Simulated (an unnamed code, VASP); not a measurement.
# Cross-check of EuO between VASP and the unnamed code

One calculation is typed for both programs; each brings its own data sets and cutoff. How far apart do they land? The cell comes out of the VASP series on this material, whose earlier steps may have relaxed, scaled or displaced it; both programs get it as it stands.

Main program and level: unnamed code; plane waves, with VASP 6.6.1 beside it; relaxation of cell and atoms at PBE and relaxation of cell and atoms at PBEsol, DFT+U.

## 1. Set-up

Symmetry: Fm-3m, No. 225, cubic system. Conventional cell: a = 5.057 Å, b = 5.057 Å, c = 5.057 Å, α = 90.00°, β = 90.00°, γ = 90.00°. Nearest to Eu lie 6 O at 2.53 Å. Nearest to O lie 6 Eu at 2.53 Å. Farther neighbours and most contacts between anions are not listed.

## 2. The unnamed code: relaxation of cell and atoms, PBE

The unnamed code runs on its default PAW (the set named soft_2) files.

The relaxed volume is the usual yardstick between codes: its relative difference is about their pressure difference at one cell divided by the bulk modulus.

input.yaml

```yaml
crystal:
  lattice:
    - [0.0, 2.5285058288, 2.5285058288]
    - [2.5285058288, 0.0, 2.5285058288]
    - [2.5285058288, 2.5285058288, 0.0]
  atoms:
    - { symbol: Eu, position: [0.0, 0.0, 0.0], spin: 7.0 }
    - { symbol: O, position: [0.5, 0.5, 0.5] }
hamiltonian:
  xc: pbe
  pseudopotentials: { kind: paw }
magnetization:
  spin_polarized: true
kpoints:
  mp_grid: { grid: [12, 12, 12] }
scf:
  occupations: { method: gaussian, width: 0.05 }
relax:
  f_tol: 0.01
  max_steps: 60
  cell: { stress_tol: 0.05 }
output:
  forces: true
  stress: true
  write_density: true
  write_potential: true
  elf: true
  volumetric_format: npy
```

Launch:

```sh
dft run input.yaml --threads 4 --pin off --max-ram 9216MiB --backend cpu --events-out ev --progress --plain --runs-dir out
```

Numbers of over 12 decimals in the logs are rounded to 6 here.

The program printed:

```text
Engine: dft, aarch64-unknown-linux-gnu
Pseudopotentials: kind: paw
Pseudopotential: Eu, paw, valence charge 17, recommended cutoff 420 eV (normal), Eu.paw
Pseudopotential: O, paw, valence charge 6, recommended cutoff 420 eV (normal), O.paw
Functional definition: PBE
  parameter kappa = 0.804
  parameter beta = 0.066725
  exchange = pbe_x(kappa = kappa, mu = beta*pi^2/3)
  correlation = pbe_c(beta = beta)
Crystal: 2 atoms, lattice volume = 32.331 Å³
Basis set: ecut = 420 eV, 609 PW (Γ), exchange–correlation on 48×48×48 points (8 copies of the dense FFT grid, shifted against one another)
Bands: 19, of which v1, the nominal top of the filled ones, is band 12 counted from 1 (11 counted from 0)
Symmetry: 48 space group operations
Space group: Fm-3m (ITA 225), of the structure as read, at distance tolerance 3.2e-5 Å
Magnetic group: BNS 225.116 (UNI 1618), of the structure as read, at distance tolerance 3.2e-5 Å
k-points: 72 of 1728
Non-local potential: Eu, projectors of the file, l = 0: 3, l = 1: 2, l = 2: 2, l = 3: 3
Non-local potential: O, projectors of the file, l = 0: 2, l = 1: 2, l = 2: 1
PAW form: soft (Blöchl's): semilocal exchange-correlation on the pseudo side does not see the compensation charge
PAW one-centre angular grid: Eu, 590 points (default); XC on 64 Gauss nodes
PAW one-centre angular grid: O, 110 points (default); XC on 64 Gauss nodes
Initial density: superposition of atomic densities (chi_scale 0.1, normalization cell)
Starting moments: Σ|m| = 7 μB on 1 of 2 sites
Initial wavefunctions: pseudopotential atomic-orbital guess
Functional: x = pbe(κ = 0.804, μ = 0.219515), c = pbe(β = 0.066725)
SCF iter   1: F=—  HF=-9337.726008 eV  |F-HF|=—  |Δ(HF+E_count)|=         —  Δρ=6.80e-2 (↑6.37e-2 ↓6.80e-2)  dr2=5.69e0  dr2_m=2.15e-1  M=6.783 μB ∫|m|=6.857 μB  β_m=0.30  ethr=3.10e-3  ⟨swp⟩=5.8  Hψ=11277  notcnv=0
Mixer restart at iter 1: flushing history
preconditioner: auto → Kerker (q_TF=auto, 2.578 Å⁻¹)  [metal: Δε(μ)=0.009 eV  Ē_g=13.637 eV  σ=0.050 eV  W_gap=0.10  n_scr=14 (ndim 8)  ℏωp=29.9 eV  f_vac=0.000  D(μ)=5.86/eV (n_scr^D=112)]
spin=Collinear: Kerker preconditioning applied to the charge; magnetization (m = ρ↑ − ρ↓) channel mixes plain (no charge-response kernel on spin).
SCF iter   2: F=—  HF=-9336.798404 eV  |F-HF|=—  |Δ(HF+E_count)|=   9.28e-1  Δρ=3.43e-2 (↑3.26e-2 ↓3.43e-2)  dr2=1.41e0  dr2_m=1.21e-1  M=6.770 μB ∫|m|=6.880 μB  β_m=0.43  ethr=3.10e-3  ⟨swp⟩=2.2  Hψ=5947  notcnv=0  defer=146
SCF iter   3: F=—  HF=-9336.747980 eV  |F-HF|=—  |Δ(HF+E_count)|=   5.04e-2  Δρ=1.98e-2 (↑1.98e-2 ↓1.45e-2)  dr2=1.67e-1  dr2_m=3.20e-2  M=6.808 μB ∫|m|=6.957 μB  β_m=0.72  ethr=3.10e-3  ⟨swp⟩=2.7  Hψ=5400  notcnv=0  defer=146
SCF iter   4: F=—  HF=-9336.980193 eV  |F-HF|=—  |Δ(HF+E_count)|=         —  Δρ=9.93e-3 (↑9.93e-3 ↓4.00e-3)  dr2=5.25e-2  dr2_m=4.68e-3  M=6.888 μB ∫|m|=7.066 μB  β_m=0.72  ethr=7.26e-4  ⟨swp⟩=3.5  Hψ=5892  notcnv=0  defer=143
Mixer restart at iter 4: flushing history
SCF iter   5: F=—  HF=-9337.010388 eV  |F-HF|=—  |Δ(HF+E_count)|=   3.02e-2  Δρ=4.48e-3 (↑4.48e-3 ↓2.39e-3)  dr2=1.54e-2  dr2_m=6.14e-4  M=6.906 μB ∫|m|=7.086 μB  β_m=0.86  ethr=2.28e-4  ⟨swp⟩=2.7  Hψ=5828  notcnv=0  defer=143
SCF iter   6: F=—  HF=-9337.027805 eV  |F-HF|=—  |Δ(HF+E_count)|=   1.74e-2  Δρ=5.20e-3 (↑5.20e-3 ↓1.52e-3)  dr2=1.21e-2  dr2_m=1.65e-3  M=6.946 μB ∫|m|=7.130 μB  β_m=0.76  ethr=6.68e-5  ⟨swp⟩=2.1  Hψ=5038  notcnv=0  defer=143
SCF iter   7: F=—  HF=-9337.031440 eV  |F-HF|=—  |Δ(HF+E_count)|=   3.63e-3  Δρ=1.47e-3 (↑1.47e-3 ↓8.88e-4)  dr2=7.53e-4  dr2_m=1.12e-4  M=6.956 μB ∫|m|=7.143 μB  β_m=0.70  ethr=5.26e-5  ⟨swp⟩=2.6  Hψ=5699  notcnv=0  defer=143
SCF iter   8: F=—  HF=-9337.031710 eV  |F-HF|=—  |Δ(HF+E_count)|=   2.70e-4  Δρ=4.36e-4 (↑4.31e-4 ↓4.36e-4)  dr2=1.72e-4  dr2_m=7.75e-6  M=6.958 μB ∫|m|=7.146 μB  β_m=0.85  ethr=3.27e-6  ⟨swp⟩=2.0  Hψ=4743  notcnv=0  defer=143
SCF iter   9: F=—  HF=-9337.031888 eV  |F-HF|=—  |Δ(HF+E_count)|=   1.78e-4  Δρ=1.13e-4 (↑1.13e-4 ↓1.07e-4)  dr2=1.20e-5  dr2_m=6.20e-7  M=6.958 μB ∫|m|=7.148 μB  β_m=0.93  ethr=7.47e-7  ⟨swp⟩=2.0  Hψ=4230  notcnv=0  defer=143
SCF iter  10: F=—  HF=-9337.030038 eV  |F-HF|=—  |Δ(HF+E_count)|=   1.85e-3  Δρ=5.81e-5 (↑5.81e-5 ↓2.10e-5)  dr2=7.04e-7  dr2_m=3.19e-7  M=6.959 μB ∫|m|=7.149 μB  β_m=0.94  ethr=5.22e-8  ⟨swp⟩=2.4  Hψ=4129  notcnv=0  defer=143
SCF iter  11: F=—  HF=-9337.030038 eV  |F-HF|=—  |Δ(HF+E_count)|=   8.23e-7  Δρ=1.34e-5 (↑1.34e-5 ↓4.83e-6)  dr2=4.29e-8  dr2_m=1.48e-8  M=6.959 μB ∫|m|=7.150 μB  β_m=0.97  ethr=3.06e-9  ⟨swp⟩=2.0  Hψ=4399  notcnv=0  defer=143
SCF iter  12: F=-9337.030039 eV  HF=-9337.030039 eV  |F-HF|=1.33e-8  |Δ(HF+E_count)|=   3.45e-8  Δρ=7.16e-6 (↑7.16e-6 ↓9.93e-7)  dr2=1.56e-8  dr2_m=3.49e-9  M=6.959 μB ∫|m|=7.150 μB  ethr=1.87e-10  ⟨swp⟩=7.0  Hψ=16119  notcnv=0
SCF 1 converged in 12 iterations: F = -9337.030039 eV  dr2 = 1.56e-8
  greatest PAW one-centre occupation: 1.000 electrons in one spin orbital (limit 2), on the Eu atom at site 0 (counted from 0), in its partial waves of l = 0
relax step   1: F+E_penalty+E_count = -9337.03003851 eV  Δ(F+E_penalty+E_count) = +0.000e0 eV  max|allowed force component| = 6.064e-30 eV/Å  Δτ_max = 0.0000 Å  P = +0.314 GPa  Ω = 32.331 Å³  (12 SCF iters, dr2 threshold 1.00e-7 eV, accepted)
[...]
relax step   2: F+E_penalty+E_count = -9337.02955992 eV  Δ(F+E_penalty+E_count) = +4.786e-4 eV  max|allowed force component| = 5.233e-29 eV/Å  Δτ_max = 0.0000 Å  P = -0.258 GPa  Ω = 32.513 Å³  energy of the carried Pulay correction = -5.086e-4 eV  (6 SCF iters, dr2 threshold 2.00e-7 eV, accepted)
[...]
relax step   3: F+E_penalty+E_count = -9337.02985705 eV  Δ(F+E_penalty+E_count) = -2.971e-4 eV  max|allowed force component| = 7.350e-29 eV/Å  Δτ_max = 0.0000 Å  P = -0.002 GPa  Ω = 32.431 Å³  energy of the carried Pulay correction = -2.787e-4 eV  (6 SCF iters, dr2 threshold 1.67e-7 eV, accepted)
[...]
relax step   4: F+E_penalty+E_count = -9337.03014661 eV  Δ(F+E_penalty+E_count) = -2.896e-4 eV  max|allowed force component| = 6.271e-29 eV/Å  Δτ_max = 0.0000 Å  P = +0.012 GPa  Ω = 32.431 Å³  stress off target by 1.25e-2 GPa  SCF on the basis re-selected at this cell (its energy is not comparable with the rows above)  (8 SCF iters)
basis re-selected at this cell: Δ(F+E_penalty+E_count) = -2.896e-4 eV, ΔP = +0.014 GPa vs the last step (what re-selecting the basis moved, of the pressure what is left beyond the Pulay correction that the steps carried, after the strain that the cell walked since its last selection, with what the two solves' SCF thresholds leave and, on support functions, any second-order correction that the steps lacked; it is no m [...]
SCF converged after 8 iterations
Magnetization: 6.9595 μB (14.9798 up, 8.0202 down)
Absolute magnetization: 7.1507 μB (∫|ρ↑−ρ↓|, with the PAW one-centre terms)
Spin contamination: 0.0152 ħ² per cell (⟨S²⟩ above its minimum at these occupations)
Per-site moments (μB) at R_I (Å): [(6.583129, 1.044078), (-0.078435, 1.044078)]
Free energy (F): -9337.030147 eV
Harris-Foulkes:  -9337.030147 eV  (|F-HF|=3.64e-12)
Internal energy: -9337.028705 eV  (E = F + TS)
E sigma→0 (E₀):  -9337.029426 eV
Entropy (-TS):   -0.001442 eV (-0.721 meV/atom)
Fermi energy:    14.833086 eV
--- Per-component energies (eV) ---
  E_band       = 79.001056
  E_kinetic    = 533.429076
  E_local      = -1888.669961  (includes V_loc(G=0)·N_el)
  E_nonlocal   = 512.463945
  E_hartree    = 737.711333
  E_xc         = -255.426178
  E_vxc        = -302.798461  (∫ρ·V_xc dr)
  E_paw        = -6541.060594  (= ΣΔE_a)
  E_vpaw       = -250.848598  (= ΣTr[D̂ρ^β])
  E_aug_tail   = 0.002428  (compensation charges beyond the density's cutoff)
  E_ewald      = -2435.478754
  E_smearing   = -0.001442  (= −TS)
  E_closure    = -0.000000  (closes the sum)
  Σ components = -9337.030147   (vs F -9337.030147, Δ=0.00e0)
--- Forces (eV/Å), atoms counted from 1 ---
  atom   1  Eu     0.00000000    -0.00000000     0.00000000
  atom   2  O     -0.00000000     0.00000000     0.00000000
  max |Σ_I F_I| component: 1.27e-28 eV/Å
--- Stress (GPa, compression-positive) ---
        0.012498      -0.000000      -0.000000
       -0.000000       0.012498       0.000000
       -0.000000       0.000000       0.012498
  P = ⅓ Tr σ = 0.0125 GPa (0.125 kbar)
--- Band table (eV; the first three rows and the last of 144) ---
  k-point 0 ↑: bands = [... 8 lower, 14.1338, 14.5813, 14.5813, 14.5813, 14.6840, 14.9166, 14.9166, 14.9166, ... 3 higher]
  k-point 1 ↑: bands = [... 8 lower, 14.1232, 14.5496, 14.5496, 14.5819, 14.7763, 14.8631, 14.8631, 15.1306, ... 3 higher]
  k-point 2 ↑: bands = [... 8 lower, 14.1063, 14.4798, 14.4798, 14.5836, 14.6898, 14.7540, 14.7540, 16.0117, ... 3 higher]
  k-point 71 ↓: bands = [... 8 lower, 17.1537, 17.1537, 19.0182, 19.0182, 19.1515, 19.2134, 19.2214, 19.6848, ... 3 higher]
--- Relaxed structure (3 steps of the walk, 3 accepted, 1 SCFs on fresh bases) ---
  F+E_penalty+E_count = -9337.03014661 eV   max|allowed force component| = 6.271e-29 eV/Å   (the final SCF, on the basis selected at the relaxed cell)
  cell:  # Å, volume = 32.4308 Å³
    - [0, 2.531099, 2.531099]
    - [2.531099, 0, 2.531099]
    - [2.531099, 2.531099, 0]
  atoms:
    - { symbol: Eu, position: [0, 0, 0] }
    - { symbol: O, position: [0.500000, 0.500000, 0.500000] }
```

Wall time 6.9 s (4 threads of Arm Neoverse V1, shared host); peak memory 0.39 GiB.

[end of part 1 of 2]

[Lines on the potential files, build, host, timing and source positions are cut from VASP's logs without a mark.]

[Logs are printed without paths, hosts, clocks, repeated set-up lines and the standing remarks that a program may print on its own settings, such as how far it seeks lower states.]

[Hosts, paths, dates, database ids (printed as entryN), source tags and the programs' standing remarks are cut or masked in the printed files.]
